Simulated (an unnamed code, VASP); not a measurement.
# Cross-check of BaLu2O4 (Pnma) between VASP and the unnamed code

Aim: how closely do two programs agree when they are given the same cell, functional and k mesh? The structure shown is the end of the unnamed-code relaxation below.

Program: the unnamed code. Level of theory: plane waves, with VASP 6.6.1 beside it; r2SCAN. Results are calculated unless marked as measured.

**1. The starting structure**

Symmetry: Pnma, No. 62, orthorhombic system. The conventional cell has a = 10.299 Å, b = 3.379 Å, c = 11.932 Å, α = 90.00°, β = 90.00°, γ = 90.00°. Ba has 8 O at 2.69 to 2.91 Å nearest. Nearest to Lu lie 6 O at 2.22 to 2.29 Å. Nearest to Lu lie 6 O at 2.20 to 2.28 Å. O has 3 Lu at 2.22 to 2.26 Å and 2 Ba at 2.85 to 2.88 Å nearest. Nearest to O lie 3 Lu at 2.20 to 2.28 Å and 2 Ba at 2.69 Å. O has 3 Lu at 2.25 to 2.29 Å and 2 Ba at 2.69 Å nearest. Farther neighbours and most contacts between anions are not listed.

**2. The unnamed code: relaxation, r2SCAN**

The unnamed code runs on its PAW soft_1 files.

This run makes the geometry at which the two programs are then compared.

The input, input.yaml:

```yaml
crystal:
  lattice:
    - [10.2764378, 0.0, 0.0]
    - [0.0, 3.3635054, 0.0]
    - [0.0, 0.0, 11.8622007]
  atoms:
    - { symbol: Ba, position: [0.74675224, 0.75, 0.8497567] }
    - { symbol: Ba, position: [0.75324776, 0.25, 0.3497567] }
    - { symbol: Ba, position: [0.24675224, 0.75, 0.6502433] }
    - { symbol: Ba, position: [0.25324776, 0.25, 0.1502433] }
    - { symbol: Lu, position: [0.57742077, 0.75, 0.10751539] }
    - { symbol: Lu, position: [0.57215724, 0.75, 0.60997313] }
    - { symbol: Lu, position: [0.92784276, 0.25, 0.10997313] }
    - { symbol: Lu, position: [0.92257923, 0.25, 0.60751539] }
    - { symbol: Lu, position: [0.07742077, 0.75, 0.39248461] }
    - { symbol: Lu, position: [0.07215724, 0.75, 0.89002687] }
    - { symbol: Lu, position: [0.42784276, 0.25, 0.39002687] }
    - { symbol: Lu, position: [0.42257923, 0.25, 0.89248461] }
    - { symbol: O, position: [0.51885101, 0.25, 0.21730853] }
    - { symbol: O, position: [0.56767201, 0.75, 0.42663337] }
    - { symbol: O, position: [0.61156089, 0.25, 0.98344943] }
    - { symbol: O, position: [0.70948891, 0.25, 0.65164887] }
    - { symbol: O, position: [0.79051109, 0.75, 0.15164887] }
    - { symbol: O, position: [0.88843911, 0.75, 0.48344943] }
    - { symbol: O, position: [0.93232799, 0.25, 0.92663337] }
    - { symbol: O, position: [0.98114899, 0.75, 0.71730853] }
    - { symbol: O, position: [0.01885101, 0.25, 0.28269147] }
    - { symbol: O, position: [0.06767201, 0.75, 0.07336663] }
    - { symbol: O, position: [0.11156089, 0.25, 0.51655057] }
    - { symbol: O, position: [0.20948891, 0.25, 0.84835113] }
    - { symbol: O, position: [0.29051109, 0.75, 0.34835113] }
    - { symbol: O, position: [0.38843911, 0.75, 0.01655057] }
    - { symbol: O, position: [0.43232799, 0.25, 0.57336663] }
    - { symbol: O, position: [0.48114899, 0.75, 0.78269147] }
basis:
  ecutwfc: 500
  xc_grid: 2
hamiltonian:
  xc: r2scan
  pseudopotentials: { kind: paw, paw: { folder: soft_1 } }
kpoints:
  mp_grid: { grid: [3, 8, 3] }
scf:
  occupations: { method: fermi_dirac, width: 0.01 }
  max_iter: 150
output:
  forces: true
  stress: true
relax:
  f_tol: 0.01
  max_steps: 60
  cell: {}
checkpoint:
  write: "../r2scan.run"
  compress: false
  write_wavefunctions: false
  write_every: 100000
```

Run with:

```console
$ dft run input.yaml --threads 4 --pin off --max-ram 6594MiB --backend cpu --events-out ev --progress --plain --runs-dir out
```

Numbers of over 12 decimals in the logs are rounded to 6 here.

The program printed:

```text
Engine: dft, aarch64-unknown-linux-gnu
Pseudopotentials: kind: paw
Pseudopotential: Ba, paw, valence charge 10, recommended cutoff 500 eV (meta_gga), soft_1/Ba.paw
Pseudopotential: Lu, paw, valence charge 25, recommended cutoff 500 eV (meta_gga), soft_1/Lu.paw
Pseudopotential: O, paw, valence charge 6, recommended cutoff 500 eV (meta_gga), soft_1/O.paw
Functional definition: r2SCAN
  parameter k0 = 0.174
  parameter k1 = 0.065
  parameter a1 = 4.9479
  exchange = r2scan_x(k0 = k0, k1 = k1, a1 = a1)
  correlation = r2scan_c
Crystal: 28 atoms, lattice volume = 410.015 Å³
Basis set: ecut = 500 eV, 10371 PW (Γ), exchange–correlation on 150×50×180 points (8 copies of the dense FFT grid, shifted against one another)
Bands: 202, of which v1, the nominal top of the filled ones, is band 168 counted from 1 (167 counted from 0)
Symmetry: 8 space group operations
Space group: Pnma (ITA 62), of the structure as read, at distance tolerance 7.4e-5 Å
k-points: 20 of 72
Non-local potential: Ba, projectors of the file, l = 0: 3, l = 1: 2, l = 2: 2, l = 3: 2
Non-local potential: Lu, projectors of the file, l = 0: 3, l = 1: 2, l = 2: 2, l = 3: 3
Non-local potential: O, projectors of the file, l = 0: 2, l = 1: 2, l = 2: 1
PAW form: soft (Blöchl's): semilocal exchange-correlation on the pseudo side does not see the compensation charge
PAW frozen core: Ba, regenerated for the run's functional (the file was generated under x = pbe(κ = 0.804, μ = 0.219515), c = pbe(β = 0.066725))
PAW frozen core: Lu, regenerated for the run's functional (the file was generated under x = pbe(κ = 0.804, μ = 0.219515), c = pbe(β = 0.066725))
PAW frozen core: O, regenerated for the run's functional (the file was generated under x = pbe(κ = 0.804, μ = 0.219515), c = pbe(β = 0.066725))
PAW one-centre angular grid: Ba, 302 points (default); XC on 160 Gauss nodes
PAW one-centre angular grid: Lu, 974 points (default); XC on 160 Gauss nodes
PAW one-centre angular grid: O, 302 points (default); XC on 160 Gauss nodes
Initial density: superposition of atomic densities (chi_scale 0.1, normalization cell, long waves kept (reshape's long-wave potential 0.01 eV rms))
Initial wavefunctions: pseudopotential atomic-orbital guess
Functional: x = r2scan, c = r2scan; τ floored in thin density (d = 2e-4 eV/Å³)
SCF iter   1: F=—  HF=-150972.759944 eV  |F-HF|=—  |Δ(HF+E_count)|=         —  Δρ=8.86e-2  dr2=2.66e1  dr2_τ=1.29e0  ethr=3.10e-3  ⟨swp⟩=7.2  Hψ=19388  notcnv=0  defer=129
preconditioner: auto → Resta (q_TF=auto, 2.639 Å⁻¹)  ε∞=5.2  [insulator: Δε(μ)=2.599 eV  Ē_g=16.004 eV  σ=0.010 eV  W_gap=1.00  n_scr=130 (ndim 8)  ℏωp=32.8 eV  f_vac=0.000  D(μ)=0.00/eV (n_scr^D=0)  ε∞_Penn≈5.2]
SCF iter   2: F=—  HF=-150969.493866 eV  |F-HF|=—  |Δ(HF+E_count)|=    3.27e0  Δρ=3.21e-2  dr2=4.44e0  dr2_τ=6.22e-1  ethr=3.10e-3  ⟨swp⟩=4.3  Hψ=9209  notcnv=0  defer=564
SCF iter   3: F=—  HF=-150968.561801 eV  |F-HF|=—  |Δ(HF+E_count)|=   9.32e-1  Δρ=2.36e-2  dr2=2.58e0  dr2_τ=6.11e-2  ethr=1.32e-3  ⟨swp⟩=3.0  Hψ=6903  notcnv=0  defer=404
automatic band count: iteration 3 solves 194 bands in place of 202: the levels show a gap, and the empty bands left out lie too high to hold charge; the band table lists the bands solved (type scf.n_extra_bands for more)
SCF iter   4: F=—  HF=-150968.529474 eV  |F-HF|=—  |Δ(HF+E_count)|=   3.23e-2  Δρ=1.53e-2  dr2=7.30e-1  dr2_τ=8.85e-2  ethr=7.69e-4  ⟨swp⟩=3.5  Hψ=8111  notcnv=0  defer=404
SCF iter   5: F=—  HF=-150968.508602 eV  |F-HF|=—  |Δ(HF+E_count)|=   2.09e-2  Δρ=4.99e-3  dr2=1.01e-1  dr2_τ=4.63e-3  ethr=2.17e-4  ⟨swp⟩=3.4  Hψ=7079  notcnv=0  defer=404
SCF iter   6: F=—  HF=-150968.551362 eV  |F-HF|=—  |Δ(HF+E_count)|=   4.28e-2  Δρ=2.77e-3  dr2=2.70e-2  dr2_τ=2.57e-3  ethr=3.02e-5  ⟨swp⟩=4.0  Hψ=8109  notcnv=0  defer=404
SCF iter   7: F=—  HF=-150968.517749 eV  |F-HF|=—  |Δ(HF+E_count)|=   3.36e-2  Δρ=1.00e-3  dr2=3.99e-3  dr2_τ=3.04e-4  ethr=8.02e-6  ⟨swp⟩=4.2  Hψ=9919  notcnv=0  defer=404
SCF iter   8: F=—  HF=-150968.518583 eV  |F-HF|=—  |Δ(HF+E_count)|=   8.34e-4  Δρ=5.89e-4  dr2=1.13e-3  dr2_τ=2.10e-4  ethr=1.19e-6  ⟨swp⟩=3.1  Hψ=9395  notcnv=0  defer=403
SCF iter   9: F=—  HF=-150968.518626 eV  |F-HF|=—  |Δ(HF+E_count)|=   4.35e-5  Δρ=3.43e-4  dr2=4.21e-4  dr2_τ=4.73e-5  ethr=3.36e-7  ⟨swp⟩=2.0  Hψ=6837  notcnv=0  defer=403
SCF iter  10: F=—  HF=-150968.518553 eV  |F-HF|=—  |Δ(HF+E_count)|=   7.27e-5  Δρ=6.90e-5  dr2=1.65e-5  dr2_τ=2.09e-6  ethr=1.25e-7  ⟨swp⟩=2.0  Hψ=6114  notcnv=0  defer=403
[...]
SCF iter   8: F=—  HF=-150968.604148 eV  |F-HF|=—  |Δ(HF+E_count)|=  4.37e-10  Δρ=8.09e-7  dr2=1.87e-9  dr2_τ=2.05e-10  ethr=1.93e-12  ⟨swp⟩=6.0  Hψ=18890  notcnv=0
SCF iter   9: F=-150968.604148 eV  HF=-150968.604148 eV  |F-HF|=5.82e-11  |Δ(HF+E_count)|=   2.56e-9  Δρ=2.74e-7  dr2=2.37e-10  dr2_τ=1.21e-11  ethr=1.00e-12  ⟨swp⟩=5.3  Hψ=16225  notcnv=0
SCF 5 converged in 9 iterations: F = -150968.604148 eV  dr2 = 2.37e-10
[...]
SCF 6 converged in 7 iterations: F = -150968.607062 eV  dr2 = 1.58e-10
relax step   6: F+E_penalty+E_count = -150968.60706190 eV  Δ(F+E_penalty+E_count) = -2.914e-3 eV  max|allowed force component| = 3.177e-3 eV/Å  Δτ_max = 0.0000 Å  P = -0.002 GPa  Ω = 415.191 Å³  stress off target by 7.48e-3 GPa  SCF on the basis re-selected at this cell (its energy is not comparable with the rows above)  (7 SCF iters)
basis re-selected at this cell: Δ(F+E_penalty+E_count) = -2.914e-3 eV, ΔP = -0.004 GPa vs the last step (what re-selecting the basis moved, of the pressure what is left beyond the Pulay correction that the steps carried, after the strain that the cell walked since its last selection, with what the two solves' SCF thresholds leave and, on support functions, any second-order correction that the steps lacked; it is no measure of the basis error at this ecutwfc). The dense FFT grid was sized anew with the basis: this SCF ran on 80×25×90 points, the steps before it on 75×25×90, so part of this shift can come from that change (see relax.cell in the input reference). [rest of the remark cut]
SCF converged after 7 iterations
Free energy (F): -150968.607062 eV
Harris-Foulkes:  -150968.607062 eV  (|F-HF|=1.75e-10)
Internal energy: -150968.607062 eV  (E = F + TS)
E sigma→0 (E₀):  -150968.607062 eV
Fermi energy:    13.099103 eV
--- Per-component energies (eV) ---
  E_band       = 344.884663
  E_kinetic    = 6743.330393
  E_local      = -65473.855704  (includes V_loc(G=0)·N_el)
  E_nonlocal   = 6586.470961
  E_hartree    = 27666.948962
  E_xc         = -3551.148699
  E_vxc        = -4529.837473  (∫ρ·V_xc dr)
  E_paw        = -82950.486434  (= ΣΔE_a)
  E_vpaw       = 1420.654621  (= ΣTr[D̂ρ^β])
  E_aug_tail   = 0.004133  (compensation charges beyond the density's cutoff)
  E_vtau       = 264.220724  (kinetic-family band-sum trace: ∫τ·v_τ [+ j·A + Jᵃ·Aᵃ] dr)
  E_ewald      = -39995.026131
  E_core_change = 5.155456  (= ΣΔE_core)
  E_smearing   = -0.000000  (= −TS)
  E_closure    = 0.000000  (closes the sum)
  Σ components = -150968.607062   (vs F -150968.607062, Δ=0.00e0)
--- Forces (eV/Å), atoms counted from 1 ---
  atom   1  Ba     0.00155049     0.00000000     0.00160533
  atom   2  Ba    -0.00155049     0.00000000     0.00160533
  atom   3  Ba     0.00155049     0.00000000    -0.00160533
  atom   4  Ba    -0.00155049    -0.00000000    -0.00160533
  atom   5  Lu     0.00250816     0.00000000     0.00140820
  atom   6  Lu     0.00140178     0.00000000     0.00155648
  atom   7  Lu    -0.00140178     0.00000000     0.00155648
  atom   8  Lu    -0.00250816    -0.00000000     0.00140820
  atom   9  Lu     0.00250816     0.00000000    -0.00140820
  atom  10  Lu     0.00140178    -0.00000000    -0.00155648
  atom  11  Lu    -0.00140178    -0.00000000    -0.00155648
  atom  12  Lu    -0.00250816    -0.00000000    -0.00140820
  atom  13  O      0.00065579    -0.00000000    -0.00082463
  atom  14  O      0.00163704    -0.00000000     0.00115899
  atom  15  O      0.00055384    -0.00000000    -0.00090257
  atom  16  O      0.00031452    -0.00000000    -0.00317731
  atom  17  O     -0.00031452     0.00000000    -0.00317731
  atom  18  O     -0.00055384    -0.00000000    -0.00090257
  atom  19  O     -0.00163704     0.00000000     0.00115899
  atom  20  O     -0.00065579     0.00000000    -0.00082463
  atom  21  O      0.00065579    -0.00000000     0.00082463
  atom  22  O      0.00163704    -0.00000000    -0.00115899
  atom  23  O      0.00055384     0.00000000     0.00090257
  atom  24  O      0.00031452     0.00000000     0.00317731
  atom  25  O     -0.00031452     0.00000000     0.00317731
  atom  26  O     -0.00055384     0.00000000     0.00090257
  atom  27  O     -0.00163704     0.00000000    -0.00115899
  atom  28  O     -0.00065579     0.00000000     0.00082463
  max |Σ_I F_I| component: 1.84e-18 eV/Å
--- Stress (GPa, compression-positive) ---
       -0.000549       0.000000      -0.000000
        0.000000       0.002001       0.000000
       -0.000000       0.000000      -0.007479
  P = ⅓ Tr σ = -0.0020 GPa (-0.020 kbar)
--- Relaxed structure (5 steps of the walk, 5 accepted, 1 SCFs on fresh bases) ---
  F+E_penalty+E_count = -150968.60706190 eV   max|allowed force component| = 3.177e-3 eV/Å   (the final SCF, on the basis selected at the relaxed cell)
  cell:  # Å, volume = 415.1908 Å³
    - [10.299056, 0, 0]
    - [0, 3.378562, 1.936684205326869e-18]
    - [0, 6.830176855404283e-18, 11.932140]
  atoms:
    - { symbol: Ba, position: [0.746356, 0.750000, 0.850071] }
    - { symbol: Ba, position: [0.753644, 0.250000, 0.350071] }
    - { symbol: Ba, position: [0.246356, 0.750000, 0.649929] }
    - { symbol: Ba, position: [0.253644, 0.250000, 0.149929] }
    - { symbol: Lu, position: [0.578147, 0.750000, 0.107848] }
    - { symbol: Lu, position: [0.572386, 0.750000, 0.610295] }
    - { symbol: Lu, position: [0.927614, 0.250000, 0.110295] }
    - { symbol: Lu, position: [0.921853, 0.250000, 0.607848] }
    - { symbol: Lu, position: [0.078147, 0.750000, 0.392152] }
    - { symbol: Lu, position: [0.072386, 0.750000, 0.889705] }
    - { symbol: Lu, position: [0.427614, 0.250000, 0.389705] }
    - { symbol: Lu, position: [0.421853, 0.250000, 0.892152] }
    - { symbol: O, position: [0.519520, 0.250000, 0.217479] }
    - { symbol: O, position: [0.570017, 0.750000, 0.426205] }
    - { symbol: O, position: [0.613441, 0.250000, 0.982099] }
    - { symbol: O, position: [0.709267, 0.250000, 0.653955] }
    - { symbol: O, position: [0.790733, 0.750000, 0.153955] }
    - { symbol: O, position: [0.886559, 0.750000, 0.482099] }
    - { symbol: O, position: [0.929983, 0.250000, 0.926205] }
    - { symbol: O, position: [0.980480, 0.750000, 0.717479] }
    - { symbol: O, position: [0.019520, 0.250000, 0.282521] }
    - { symbol: O, position: [0.070017, 0.750000, 0.073795] }
    - { symbol: O, position: [0.113441, 0.250000, 0.517901] }
    - { symbol: O, position: [0.209267, 0.250000, 0.846045] }
    - { symbol: O, position: [0.290733, 0.750000, 0.346045] }
    - { symbol: O, position: [0.386559, 0.750000, 0.017901] }
    - { symbol: O, position: [0.429983, 0.250000, 0.573795] }
    - { symbol: O, position: [0.480480, 0.750000, 0.782521] }
```

Run time: 8.3 min. Hardware: 4 threads of Arm Neoverse V1, shared host; peak memory 3.4 GiB.

(Continued in part 2 of 2.)

[Lines on the potential files, build, host, timing and source positions are cut from VASP's logs without a mark.]

[Logs are printed without paths, hosts, clocks, repeated set-up lines and the standing remarks that a program may print on its own settings, such as how far it seeks lower states.]

[Hosts, paths, dates, database ids (printed as entryN), source tags and the programs' standing remarks are cut or masked in the printed files.]

[VASP runs that did not converge can be left out without a line of their own.]
